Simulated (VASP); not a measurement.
# Si (Fd-3m) in VASP: a series of runs

Runs on Si. Level: PBEsol. Tasks: single point, relaxation of cell and atoms.

All numbers are computed with VASP 6.6.1; they aren't measurements. Logs are shortened: lines on timing, memory, paths and dates and some standing lists are left out, and cuts for length are marked.

## (1) The cell of the first run

Symmetry: Fd-3m, No. 227, cubic system. Conventional cell: a = 5.434 Å, b = 5.434 Å, c = 5.434 Å, α = 90.00°, β = 90.00°, γ = 90.00°. Within 3.1 Å of Si (site symmetry -43m) lie 4 Si at 2.35 Å.

## (2) Single point, PBEsol

INCAR

```
PREC = Accurate
ENCUT = 520
EDIFF = 1E-7
ISMEAR = 0
SIGMA = 0.02
LREAL = False
LASPH = True
NELM = 80
ALGO = Normal
ISIF = 2
LWAVE = False
LCHARG = False
GGA = PS
NBANDS = 11
```

KPOINTS

```
Automatic mesh
0
Gamma
  7 7 7
```

POSCAR

```
Si
1.0
    0.0000000000      2.7170452952      2.7170452952
    2.7170452952      0.0000000000      2.7170452952
    2.7170452952      2.7170452952      0.0000000000
Si
2
Direct
    0.7500000000      0.7500000000      0.7500000000
    0.5000000000      0.5000000000      0.5000000000
```

Potentials or basis: VASP PAW PBE potentials, release 64 (Si).

Started as:

```
$ cat potpaw_PBE.64/Si/POTCAR > POTCAR
$ mpirun -np 1 vasp_std > vasp.out
```

OUTCAR:

```text
PREC = Accurate
   ENCUT = 520
   EDIFF = 1E-7
   ISMEAR = 0
   LREAL = False
   LASPH = True
   NELM = 80
   ISIF = 2
   GGA = PS

 ion  position               nearest neighbor table
   1  0.750  0.750  0.750-   2 2.35   2 2.35   2 2.35   2 2.35
   2  0.500  0.500  0.500-   1 2.35   1 2.35   1 2.35   1 2.35

  LATTYP: Found a face centered cubic cell.
 ALAT       =     5.4340905904

  Lattice vectors:

 A1 = (   0.0000000000,   2.7170452952,   2.7170452952)
 A2 = (   2.7170452952,   0.0000000000,   2.7170452952)
 A3 = (   2.7170452952,   2.7170452952,   0.0000000000)

Analysis of symmetry for initial positions (statically):
=====================================================================
 Subroutine PRICEL returns:
 Original cell was already a primitive cell.

 Routine SETGRP: Setting up the symmetry group for a
 face centered cubic supercell.

 Subroutine GETGRP returns: Found 48 space group operations
 (whereof 24 operations were pure point group operations)
 out of a pool of 48 trial point group operations.

The static configuration has the point symmetry T_d .
 The point group associated with its full space group is O_h .

Analysis of symmetry for dynamics (positions and initial velocities):
=====================================================================
 Subroutine PRICEL returns:
 Original cell was already a primitive cell.

 Routine SETGRP: Setting up the symmetry group for a
 face centered cubic supercell.

 Subroutine GETGRP returns: Found 48 space group operations
 (whereof 24 operations were pure point group operations)
 out of a pool of 48 trial point group operations.

The dynamic configuration has the point symmetry T_d .
 The point group associated with its full space group is O_h .

 Subroutine INISYM returns: Found 48 space group operations
 (whereof 24 operations are pure point group operations),
 and found     1 'primitive' translations

----------------------------------------------------------------------------------------

                                     Primitive cell

  volume of cell :      40.1163

  direct lattice vectors                    reciprocal lattice vectors
     0.000000000  2.717045295  2.717045295    -0.184023432  0.184023432  0.184023432
     2.717045295  0.000000000  2.717045295     0.184023432 -0.184023432  0.184023432
     2.717045295  2.717045295  0.000000000     0.184023432  0.184023432 -0.184023432

  length of vectors
     3.842482306  3.842482306  3.842482306     0.318737934  0.318737934  0.318737934
[... 84 lines left out ...]
   POTIM  = 0.5000    time-step for ionic-motion
   TEBEG  =    0.0;   TEEND  =   0.0 temperature during run
   PSTRESS=    0.0 pullay stress
   NELECT =       8.0000    total number of electrons
   NUPDOWN=      -1.0000    fix difference up-down
   EMIN   =  10.00;   EMAX   =-10.00  energy-range for DOS
   EFERMI =   0.00;   METHOD = LEGACY
   ISMEAR =     0;   SIGMA  =   0.02  broadening in eV -4-tet -1-fermi 0-gaus
   EFERMI_NEDOS =   21; number of points for ismear=-14 and -15
   IALGO  =     38    algorithm
   IMIX   =      4    mixing-type and parameters
     AMIX     =   0.40;   BMIX     =  1.00
     AMIX_MAG =   1.60;   BMIX_MAG =  1.00
  volume/ion in A,a.u.               =      20.06       135.36
  Fermi-wavevector in a.u.,A,eV,Ry     =   0.956455  1.807438 12.446698  0.914806
  Thomas-Fermi vector in A             =   2.085385
   LORBIT       =      0    0 simple, 1 ext, 2 COOP (PROOUT), +10 PAW based schemes
   GGA     = PS    functional components
   LHFCALC =     F    Hartree Fock is set to
   AEXX    =    0.0000 exact exchange contribution
   IVDW    =     0    specifies the selected vdW correction
   LEPSILON=     F    determine dielectric tensor
   LRPA    =     F    only Hartree local field effects (RPA)
 non-spin polarized calculation
 Gauss-broadening in eV      SIGMA  =   0.02
  energy-cutoff  :      520.00
  volume of cell :       40.12
 maximum number of plane-waves:      1096
 NGX is ok and might be reduce to    30
   NGX = 15   NGY = 15   NGZ = 15

 number of electron       8.0000001 magnetization

 Free energy of the ion-electron system (eV)
  ---------------------------------------------------
  ext. energy  EPLUGINS =         0.00000000
  ---------------------------------------------------
  free energy    TOTEN  =       -11.48310189 eV

  energy without entropy =      -11.48310189  energy(sigma->0) =      -11.48310189

 E-fermi :   5.9022     XC(G=0):  -9.5446

 val. band max:        5.7750010247   @ k =   0.0000   0.0000   0.0000
 cond. band min:       6.2326861477   @ k =   0.4286   0.4286   0.0000
 fundamental gap:      0.4576851229
 Fermi energy:         5.9021646745

 k-point     1 :       0.0000    0.0000    0.0000
  band No.  band energies     occupation
      1      -6.2034      2.00000
      2       5.7750      2.00000
      3       5.7750      2.00000
      4       5.7750      2.00000
      5       8.2898      0.00000
      6       8.2898      0.00000
      7       8.2898      0.00000
      8       9.0779      0.00000
      9      13.4604      0.00000
     10      13.4604      0.00000
     11      13.4764      0.00000
[... 253 lines left out ...]
 k-point    20 :      -0.2857    0.4286    0.1429
  band No.  band energies     occupation
      1      -2.4474      2.00000
      2      -1.3762      2.00000
      3       1.4785      2.00000
      4       2.6407      2.00000
      5       8.4193      0.00000
      6      10.5205      0.00000
      7      11.3657      0.00000
      8      11.4888      0.00000
      9      14.7975      0.00000
     10      15.9641      0.00000
     11      18.9098      0.00000

------------------------ aborting loop because EDIFF is reached ----------------------------------------

  FORCE on cell =-STRESS in cart. coord.  units (eV):
  Direction    XX          YY          ZZ          XY          YZ          ZX
  --------------------------------------------------------------------------------------
  -------------------------------------------------------------------------------------
  Total        0.0271320      0.0271320      0.0271320     -0.0000000      0.0000000      0.0000000
  in kB        1.0836057      1.0836057      1.0836057     -0.0000000      0.0000000      0.0000000
  external PRESSURE =       1.0836057 kB  Pullay stress =       0.0000000 kB

 VOLUME and BASIS-vectors are now :
 -----------------------------------------------------------------------------
  energy-cutoff  :      520.00
  volume of cell :       40.12
      direct lattice vectors                 reciprocal lattice vectors
     0.000000000  2.717045295  2.717045295    -0.184023432  0.184023432  0.184023432
     2.717045295  0.000000000  2.717045295     0.184023432 -0.184023432  0.184023432
     2.717045295  2.717045295  0.000000000     0.184023432  0.184023432 -0.184023432

 POSITION                                       TOTAL-FORCE (eV/Angst)
 -----------------------------------------------------------------------------------
      4.07557      4.07557      4.07557         0.000000      0.000000      0.000000
      2.71705      2.71705      2.71705        -0.000000     -0.000000     -0.000000
 -----------------------------------------------------------------------------------
    total drift:                                0.000000     -0.000000     -0.000000

  FREE ENERGIE OF THE ION-ELECTRON SYSTEM (eV)
  ---------------------------------------------------
  free  energy   TOTEN  =       -11.4831018888 eV

  energy  without entropy=      -11.4831018888  energy(sigma->0) =      -11.48310189
```

stdout:

```text
POSCAR found type information on POSCAR Si
 POSCAR found :  1 types and       2 ions
 scaLAPACK will be used
 -----------------------------------------------------------------------------
|                                                                             |
|                                                                             |
|     You enforced a specific xc type in the INCAR file but a different       |
|     I HOPE YOU KNOW WHAT YOU ARE DOING!                                     |
|                                                                             |
 -----------------------------------------------------------------------------

 LDA part: xc-table for (Slater+PW92), standard interpolation
 POSCAR, INCAR and KPOINTS ok, starting setup
 FFT: planning ... GRIDC
 FFT: planning ... GRID_SOFT
 FFT: planning ... GRID
 WAVECAR not read
 entering main loop
```

Run time: 8.3 s. Hardware: 1 thread of Intel Xeon Platinum 8488C (Sapphire Rapids), shared host; peak memory 0.15 GiB.

What came out:

- Free energy: -11.4831 eV
- Pressure: 0.1 GPa
- Band gap on the k mesh: 0.46 eV, indirect (least direct gap 2.51 eV)

Caveat: the PAW data sets were made with another functional, which shifts forces and pressure a little. A k mesh can miss the band edges.

## (3) Relaxation of cell and atoms, PBEsol

This run uses another cell than the first one, of 19.98 Å³/atom, 0.996 times its volume.

INCAR

```
PREC = Accurate
ENCUT = 600
EDIFF = 1E-6
ISMEAR = 0
SIGMA = 0.02
LREAL = F
LASPH = T
NELM = 60
ALGO = Normal
ISIF = 3
LWAVE = F
LCHARG = F
GGA = PS
IBRION = 2
NSW = 80
EDIFFG = -0.02
```

KPOINTS

```
regular mesh
0
Gamma
  7 7 7
```

POSCAR

```
Si
1.0
    0.0000000000      2.7135600000      2.7135600000
    2.7135600000      0.0000000000      2.7135600000
    2.7135600000      2.7135600000      0.0000000000
Si
2
Direct
    0.7500000000      0.7500000000      0.7500000000
    0.5000000000      0.5000000000      0.5000000000
```

Potentials or basis: VASP PAW PBE potentials, release 64 (Si).

Started as:

```
$ cat potpaw_PBE.64/Si/POTCAR > POTCAR
$ mpirun -np 1 vasp_std > vasp.out
```

It took 12 s on 1 thread of Intel Xeon Platinum 8488C (Sapphire Rapids), shared host; peak memory 0.16 GiB.

The run converged. Its results:

| Item | Value |
| --- | --- |
| Free energy | -11.4831 eV |
| Relaxed volume | 20.08 Å³/atom |
| Relaxed cell | a = 3.844 Å, b = 3.844 Å, c = 3.844 Å, α = 60.00°, β = 60.00°, γ = 60.00° |
| Space group after relaxing (to 0.05 Å) | Fd-3m (No. 227) |
| Energy gained by relaxing | 0.1 meV/atom |
| Ionic steps | 3 |
| Pressure after relaxing | 0.0 GPa |
| Band gap on the k mesh | 0.46 eV, indirect (least direct gap 2.51 eV) |

The path:
```csv
step,energy change (eV),largest force (eV/Å),pressure (GPa),volume (Å³)
1,0.0000,0.0000,0.48,39.96
2,-0.0001,0.0000,-0.34,40.31
3,-0.0003,0.0000,0.00,40.16
```

Final structure:
```
CELL_PARAMETERS angstrom
0.00000 2.71810 2.71810
2.71810 0.00000 2.71810
2.71810 2.71810 0.00000
ATOMIC_POSITIONS crystal
Si 0.75000 0.75000 0.75000
Si 0.50000 0.50000 0.50000
```

Levels at points of the mesh, in eV from the valence-band top:
```
           k point  band 1  band 2  band 3  band 4  band 5  band 6  band 7  band 8
(0.00, 0.00, 0.00)  -11.97    0.00    0.00    0.00    2.51    2.51    2.51    3.29
```

Caveat: the PAW data sets were made with another functional, which shifts forces and pressure a little. As with any semilocal functional, this PBEsol gap is likely too small.
